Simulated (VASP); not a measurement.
# Li16F15 (a cell with a defect) in VASP: electric field gradients with PBE

Aim: the electric field gradients of Li16F15 (a cell with a defect) with PBE.

Program: VASP 6.6.1. These are calculated values, not measurements. Logs are shortened: lines on timing, memory, paths and dates and some standing lists are left out, and cuts for length are marked.

## Step 1: The cell of the first run

The cell holds a defect, 31 atoms: a = 7.044 Å, b = 7.044 Å, c = 7.044 Å, α = 109.47°, β = 109.47°, γ = 109.47°.

## Step 2: Electric field gradients, PBE, collinear spin

File INCAR:

```
PREC = Accurate
ENCUT = 520
EDIFF = 1E-8
ISMEAR = -1
SIGMA = 0.01
LREAL = Auto
LASPH = T
NELM = 150
ALGO = Normal
ISIF = 2
LWAVE = F
LCHARG = F
ISPIN = 2
MAGMOM = 0 0 0 0 0 0.02 0.02 0 0 0.02 0 0.02 0 0 0.02 0.02 0 0.01 0 0.01 0.01 0.01 0.01 0.01 0 0.01 0.01 0.01 0.01 0.01 0.01
LORBIT = 11
NUPDOWN = 1.0
GGA = PE
LEFG = T
NBANDS = 102
```

File KPOINTS:

```
Automatic mesh
0
Gamma
  2 2 2
  0.5 0.5 0.5
```

File POSCAR:

```
Li16F15
1.0
   -4.0671287600      4.0671287600      4.0671287600
    4.0671287600     -4.0671287600      4.0671287600
    4.0671287600      4.0671287600     -4.0671287600
Li F
16 15
Direct
    0.0000000000      0.0000000000      0.0000000000
    0.0000000000      0.2500000000      0.7500000000
    0.0000000000      0.5000000000      0.5000000000
    0.0000000000      0.7500000000      0.2500000000
    0.2500000000      0.0000000000      0.7500000000
    0.2447005720      0.2447005720      0.5000000000
    0.2447005720      0.5000000000      0.2447005720
    0.2500000000      0.7500000000      0.0000000000
    0.5000000000      0.0000000000      0.5000000000
    0.5000000000      0.2447005720      0.2447005720
    0.5000000000      0.5000000000      0.0000000000
    0.5000000000      0.7552994280      0.7552994280
    0.7500000000      0.0000000000      0.2500000000
    0.7500000000      0.2500000000      0.0000000000
    0.7552994280      0.5000000000      0.7552994280
    0.7552994280      0.7552994280      0.5000000000
    0.0000000000      0.0000000000      0.5000000000
   -0.0018359280      0.2490820360      0.2490820360
    0.0000000000      0.5000000000      0.0000000000
    0.0018359280      0.7509179640      0.7509179640
    0.2490820360     -0.0018359280      0.2490820360
    0.2490820360      0.2490820360     -0.0018359280
    0.2490820360      0.5000000000      0.7509179640
    0.2490820360      0.7509179640      0.5000000000
    0.5000000000      0.0000000000      0.0000000000
    0.5000000000      0.2490820360      0.7509179640
    0.5000000000      0.7509179640      0.2490820360
    0.7509179640      0.0018359280      0.7509179640
    0.7509179640      0.2490820360      0.5000000000
    0.7509179640      0.5000000000      0.2490820360
    0.7509179640      0.7509179640      0.0018359280
```

Potentials or basis: VASP PAW PBE potentials, release 64 (Li_sv, F).

Command:

```bash
> cat potpaw_PBE.64/Li_sv/POTCAR potpaw_PBE.64/F/POTCAR > POTCAR
> mpirun -np 1 vasp_std > vasp.out
```

OUTCAR:

```text
PREC = Accurate
   ENCUT = 520
   EDIFF = 1E-8
   ISMEAR = -1
   LREAL = Auto
   LASPH = T
   NELM = 150
   ISIF = 2
   ISPIN = 2
   LORBIT = 11
   NUPDOWN = 1.0
   GGA = PE

 ion  position               nearest neighbor table
   1  0.000  0.000  0.000-  18 2.03  20 2.03  21 2.03  22 2.03  28 2.03  31 2.03
   2  0.000  0.250  0.750-  23 2.03  29 2.03  22 2.03  28 2.03  17 2.03  19 2.03
   3  0.000  0.500  0.500-  23 2.03  24 2.03  29 2.03  30 2.03  18 2.03  20 2.03
   4  0.000  0.750  0.250-  24 2.03  30 2.03  31 2.03  21 2.03  17 2.03  19 2.03
   5  0.250  0.000  0.750-  24 2.03  26 2.03  22 2.03  20 2.03  25 2.03  17 2.03
   6  0.245  0.245  0.500-  17 1.99  18 2.04  21 2.04  23 2.04  26 2.04
   7  0.245  0.500  0.245-  19 1.99  18 2.04  22 2.04  24 2.04  27 2.04
   8  0.250  0.750  0.000-  23 2.03  27 2.03  20 2.03  21 2.03  25 2.03  19 2.03
   9  0.500  0.000  0.500-  24 2.03  26 2.03  27 2.03  29 2.03  28 2.03  21 2.03
  10  0.500  0.245  0.245-  25 1.99  21 2.04  22 2.04  29 2.04  30 2.04
  11  0.500  0.500  0.000-  23 2.03  26 2.03  27 2.03  30 2.03  22 2.03  31 2.03
  12  0.500  0.755  0.755-  25 1.99  28 2.04  31 2.04  24 2.04  23 2.04
  13  0.750  0.000  0.250-  27 2.03  29 2.03  31 2.03  18 2.03  25 2.03  17 2.03
  14  0.750  0.250  0.000-  26 2.03  30 2.03  28 2.03  18 2.03  25 2.03  19 2.03
  15  0.755  0.500  0.755-  19 1.99  20 2.04  31 2.04  29 2.04  26 2.04
  16  0.755  0.755  0.500-  17 1.99  20 2.04  28 2.04  27 2.04  30 2.04
  17  0.000  0.000  0.500-   6 1.99  16 1.99   5 2.03   2 2.03  13 2.03   4 2.03
  18  0.998  0.249  0.249-  14 2.03  13 2.03   1 2.03   3 2.03   7 2.04   6 2.04
  19  0.000  0.500  0.000-   7 1.99  15 1.99   2 2.03   8 2.03  14 2.03   4 2.03
  20  0.002  0.751  0.751-   8 2.03   5 2.03   1 2.03   3 2.03  15 2.04  16 2.04
  21  0.249  0.998  0.249-   8 2.03   4 2.03   1 2.03   9 2.03  10 2.04   6 2.04
  22  0.249  0.249  0.998-   2 2.03   5 2.03   1 2.03  11 2.03  10 2.04   7 2.04
  23  0.249  0.500  0.751-   2 2.03   8 2.03   3 2.03  11 2.03   6 2.04  12 2.04
  24  0.249  0.751  0.500-   4 2.03   5 2.03   3 2.03   9 2.03   7 2.04  12 2.04
  25  0.500  0.000  0.000-  10 1.99  12 1.99   5 2.03   8 2.03  13 2.03  14 2.03
  26  0.500  0.249  0.751-   5 2.03  14 2.03  11 2.03   9 2.03   6 2.04  15 2.04
  27  0.500  0.751  0.249-   8 2.03  13 2.03  11 2.03   9 2.03   7 2.04  16 2.04
  28  0.751  0.002  0.751-  14 2.03   2 2.03   1 2.03   9 2.03  12 2.04  16 2.04
  29  0.751  0.249  0.500-   2 2.03  13 2.03   9 2.03   3 2.03  10 2.04  15 2.04
  30  0.751  0.500  0.249-   4 2.03  14 2.03  11 2.03   3 2.03  10 2.04  16 2.04
  31  0.751  0.751  0.002-   4 2.03  13 2.03   1 2.03  11 2.03  12 2.04  15 2.04

  LATTYP: Found a body centered cubic cell.
 ALAT       =     8.1342575200

  Lattice vectors:

 A1 = (  -4.0671287600,   4.0671287600,   4.0671287600)
 A2 = (   4.0671287600,  -4.0671287600,   4.0671287600)
 A3 = (   4.0671287600,   4.0671287600,  -4.0671287600)

Analysis of symmetry for initial positions (statically):
=====================================================================
 Subroutine PRICEL returns:
 Original cell was already a primitive cell.

 Routine SETGRP: Setting up the symmetry group for a
 body centered cubic supercell.

 Subroutine GETGRP returns: Found 48 space group operations
 (whereof 12 operations were pure point group operations)
 out of a pool of 48 trial point group operations.

The static configuration has the point symmetry D_3d.
 The point group associated with its full space group is O_h .

Analysis of symmetry for dynamics (positions and initial velocities):
=====================================================================
 Subroutine PRICEL returns:
 Original cell was already a primitive cell.

 Routine SETGRP: Setting up the symmetry group for a
 body centered cubic supercell.

 Subroutine GETGRP returns: Found 48 space group operations
 (whereof 12 operations were pure point group operations)
 out of a pool of 48 trial point group operations.

The dynamic configuration has the point symmetry D_3d.
 The point group associated with its full space group is O_h .

Analysis of structural, dynamic, and magnetic symmetry:
=====================================================================
 Subroutine PRICEL returns:
 Original cell was already a primitive cell.

 Routine SETGRP: Setting up the symmetry group for a
 body centered cubic supercell.

 Subroutine GETGRP returns: Found 48 space group operations
 (whereof 12 operations were pure point group operations)
 out of a pool of 48 trial point group operations.

The overall configuration has the point symmetry D_3d.
 The point group associated with its full space group is O_h .

 Subroutine INISYM returns: Found 48 space group operations
 (whereof 12 operations are pure point group operations),
 and found     1 'primitive' translations

----------------------------------------------------------------------------------------

[... 171 lines left out ...]
  free energy    TOTEN  =      -145.48213313 eV

  energy without entropy =     -145.48213313  energy(sigma->0) =     -145.48213313

 E-fermi :  -1.2692     XC(G=0):  -9.6902

 val. band max:        4.4470026609   @ k =  -0.2500   0.2500   0.2500
 cond. band min:       6.1067046392   @ k =   0.2500   0.2500   0.2500
 fundamental gap:      1.6597019783
 Fermi energy:         4.7670435335

 spin component 1

 k-point     1 :       0.2500    0.2500    0.2500
  band No.  band energies     occupation
      1     -42.3603      1.00000
      2     -42.3603      1.00000
      3     -42.3603      1.00000
      4     -42.3380      1.00000
      5     -42.3380      1.00000
      6     -42.3380      1.00000
[... 171 lines left out ...]
     87      11.4964      0.00000
     88      11.4964      0.00000
 Fermi energy:        -1.2691688138

 spin component 2

 k-point     1 :       0.2500    0.2500    0.2500
  band No.  band energies     occupation
      1     -42.3581      1.00000
      2     -42.3581      1.00000
      3     -42.3581      1.00000
      4     -42.3369      1.00000
      5     -42.3369      1.00000
      6     -42.3369      1.00000
[... 171 lines left out ...]
     87      11.6529      0.00000
     88      11.8219      0.00000
 [bands above 88 left out]

------------------------ aborting loop because EDIFF is reached ----------------------------------------

  FORCE on cell =-STRESS in cart. coord.  units (eV):
  Direction    XX          YY          ZZ          XY          YZ          ZX
  --------------------------------------------------------------------------------------
  -------------------------------------------------------------------------------------
  Total        0.4722502      0.4722502      0.4722502     -0.0000000     -0.0000000     -0.0000000
  in kB        2.8116352      2.8116352      2.8116352     -0.0000000     -0.0000000     -0.0000000
  external PRESSURE =       2.8116352 kB  Pullay stress =       0.0000000 kB

 VOLUME and BASIS-vectors are now :
 -----------------------------------------------------------------------------
  energy-cutoff  :      520.00
  volume of cell :      269.11
      direct lattice vectors                 reciprocal lattice vectors
    -4.067128760  4.067128760  4.067128760     0.000000000  0.122936850  0.122936850
     4.067128760 -4.067128760  4.067128760     0.122936850  0.000000000  0.122936850
     4.067128760  4.067128760 -4.067128760     0.122936850  0.122936850  0.000000000

 POSITION                                       TOTAL-FORCE (eV/Angst)
 -----------------------------------------------------------------------------------
      0.00000      0.00000      0.00000        -0.000000      0.000000     -0.000000
      4.06713      2.03356     -2.03356        -0.000000      0.000000     -0.000000
      4.06713      0.00000      0.00000        -0.000000      0.000000     -0.000000
      4.06713     -2.03356      2.03356        -0.000000      0.000000     -0.000000
      2.03356      4.06713     -2.03356        -0.000000      0.000000     -0.000000
      2.03356      2.03356     -0.04311        -0.000000      0.000000      0.002789
[... 23 lines left out ...]
     -0.00747      2.03356      4.07460        -0.000282      0.000000      0.000282
      0.00747      0.00747      6.10069         0.000282      0.000282     -0.000000
 -----------------------------------------------------------------------------------
    total drift:                                0.000000     -0.000000     -0.000000

  FREE ENERGIE OF THE ION-ELECTRON SYSTEM (eV)
  ---------------------------------------------------
  free  energy   TOTEN  =      -145.4821331327 eV

  energy  without entropy=     -145.4821331327  energy(sigma->0) =     -145.48213313

 Electric field gradients (V/A^2)
---------------------------------------------------------------------
 ion       V_xx      V_yy      V_zz      V_xy      V_xz      V_yz
---------------------------------------------------------------------
   1      -0.000     0.000     0.000    -0.040    -0.040    -0.040
   2       0.106    -0.053    -0.053    -0.004    -0.004    -0.004
   3       0.001    -0.000    -0.000     0.031     0.031    -0.042
   4       0.106    -0.053    -0.053    -0.004    -0.004    -0.004
   5      -0.053     0.106    -0.053    -0.004    -0.004    -0.004
   6       0.055     0.055    -0.111    -0.003    -0.001    -0.001
[... 23 lines left out ...]
  30       0.785    -1.569     0.785    -0.002    -0.716    -0.002
  31       0.785     0.785    -1.569     0.713    -0.001    -0.001
---------------------------------------------------------------------

 Electric field gradients after diagonalization (V/A^2)
 (convention: |V_zz| > |V_xx| > |V_yy|)
----------------------------------------------------------------------
 ion       V_xx      V_yy      V_zz     asymmetry (V_yy - V_xx)/ V_zz
----------------------------------------------------------------------
   1       0.040     0.040    -0.080       0.000
   2      -0.057    -0.048     0.106       0.084
   3       0.042     0.029    -0.071       0.191
   4      -0.057    -0.048     0.106       0.084
   5      -0.057    -0.048     0.106       0.084
   6       0.059     0.052    -0.111       0.058
[... 23 lines left out ...]
  30       1.501     0.069    -1.569       0.912
  31       1.497     0.072    -1.569       0.908
----------------------------------------------------------------------

           NMR quadrupolar parameters

 Cq : quadrupolar parameter    Cq=e*Q*V_zz/h
 eta: asymmetry parameters     (V_yy - V_xx)/ V_zz
 Q  : nuclear electric quadrupole moment in mb (millibarn)
----------------------------------------------------------------------
 ion       Cq(MHz)       eta       Q (mb)
----------------------------------------------------------------------
   1      -0.000       0.000       1.000
   2       0.000       0.084       1.000
   3      -0.000       0.191       1.000
   4       0.000       0.084       1.000
   5       0.000       0.084       1.000
   6      -0.000       0.058       1.000
[... 23 lines left out ...]
  30      -0.004       0.912       1.000
  31      -0.004       0.908       1.000
----------------------------------------------------------------------

 total charge

# of ion       s       p       d       tot
------------------------------------------
    1        2.015   0.045   0.000   2.060
    2        2.015   0.046   0.000   2.061
    3        2.015   0.045   0.000   2.060
    4        2.015   0.046   0.000   2.061
    5        2.015   0.046   0.000   2.061
    6        2.016   0.048   0.000   2.064
[... 23 lines left out ...]
   30        1.730   4.400   0.000   6.130
   31        1.730   4.400   0.000   6.130
--------------------------------------------------
tot         58.196  66.771   0.000 124.966

 magnetization (x)

# of ion       s       p       d       tot
------------------------------------------
    1        0.000   0.000   0.000   0.000
    2        0.000   0.000   0.000   0.000
    3        0.000   0.000   0.000   0.000
    4        0.000   0.000   0.000   0.000
    5        0.000   0.000   0.000   0.000
    6        0.006   0.009   0.000   0.014
[... 23 lines left out ...]
   30        0.001   0.007   0.000   0.008
   31        0.001   0.007   0.000   0.008
--------------------------------------------------
tot          0.052   0.136   0.000   0.188
```

It took 6.9 min on 1 thread of Intel Xeon Platinum 8259CL at 2.50GHz (Skylake/Cascade Lake), shared host; peak memory 0.51 GiB.

What came out:

```
Free energy                                           : -145.4821 eV
Net moment                                            : 1.00 μB per cell
Largest electric field gradient by atom               : Li -0.1, +0.1 (each value once); F +0.8, -1.6 (each value once) V/Å²
Valence electrons inside the program's atomic spheres : Li 2.06; F 6.14, 6.13 (each value once)
```

Forces in eV/Å, atoms in the order of the input:
```
Li   0.000  0.000  0.000
Li   0.000  0.000  0.000
Li   0.000  0.000  0.000
Li   0.000  0.000  0.000
Li   0.000  0.000  0.000
Li   0.000  0.000  0.003
Li   0.000  0.003  0.000
Li   0.000  0.000  0.000
Li   0.000  0.000  0.000
Li   0.003  0.000  0.000
Li   0.000  0.000  0.000
Li  -0.003  0.000  0.000
Li   0.000  0.000  0.000
Li   0.000  0.000  0.000
Li   0.000 -0.003  0.000
Li   0.000  0.000 -0.003
F    0.000  0.000  0.000
F    0.000  0.000  0.000
F    0.000  0.000  0.000
F    0.000  0.000  0.000
F    0.000  0.000  0.000
F    0.000  0.000  0.000
F    0.000  0.000  0.000
F    0.000  0.000  0.000
F    0.000  0.000  0.000
F    0.000  0.000  0.000
F    0.000  0.000  0.000
F    0.000  0.000  0.000
F    0.000  0.000  0.000
F    0.000  0.000  0.000
F    0.000  0.000  0.000
```

Electric field gradients, principal values (V/Å²):
```csv
atom,least,middle,greatest (by size)
1 Li,0.040,0.040,-0.080
2 Li,-0.048,-0.057,0.106
3 Li,0.029,0.042,-0.071
4 Li,-0.048,-0.057,0.106
5 Li,-0.048,-0.057,0.106
6 Li,0.052,0.059,-0.111
7 Li,0.052,0.059,-0.111
8 Li,-0.048,-0.057,0.106
9 Li,0.029,0.042,-0.071
10 Li,0.052,0.059,-0.111
11 Li,0.029,0.042,-0.071
12 Li,0.052,0.059,-0.111
13 Li,-0.048,-0.057,0.106
14 Li,-0.048,-0.057,0.106
15 Li,0.052,0.059,-0.111
16 Li,0.052,0.059,-0.111
17 F,-0.380,-0.384,0.764
18 F,0.072,1.497,-1.569
19 F,-0.380,-0.384,0.764
20 F,0.072,1.497,-1.569
21 F,0.072,1.497,-1.569
22 F,0.072,1.497,-1.569
23 F,0.069,1.501,-1.569
24 F,0.069,1.501,-1.569
25 F,-0.380,-0.384,0.764
26 F,0.069,1.501,-1.569
27 F,0.069,1.501,-1.569
28 F,0.072,1.497,-1.569
29 F,0.069,1.501,-1.569
30 F,0.069,1.501,-1.569
31 F,0.072,1.497,-1.569
```

Caveat: the k points lie up to 0.55 Å⁻¹ apart; the cutoff is under 1.25 times the usual one of these potentials, so pressure, stress and relaxed cells hold a basis-set (Pulay) error; without QUAD_EFG the Cq values of the log hold for a quadrupole moment of 1 mb, not for the nuclei; the total moment is fixed, so each spin has its own Fermi level and the state may be an excited one.
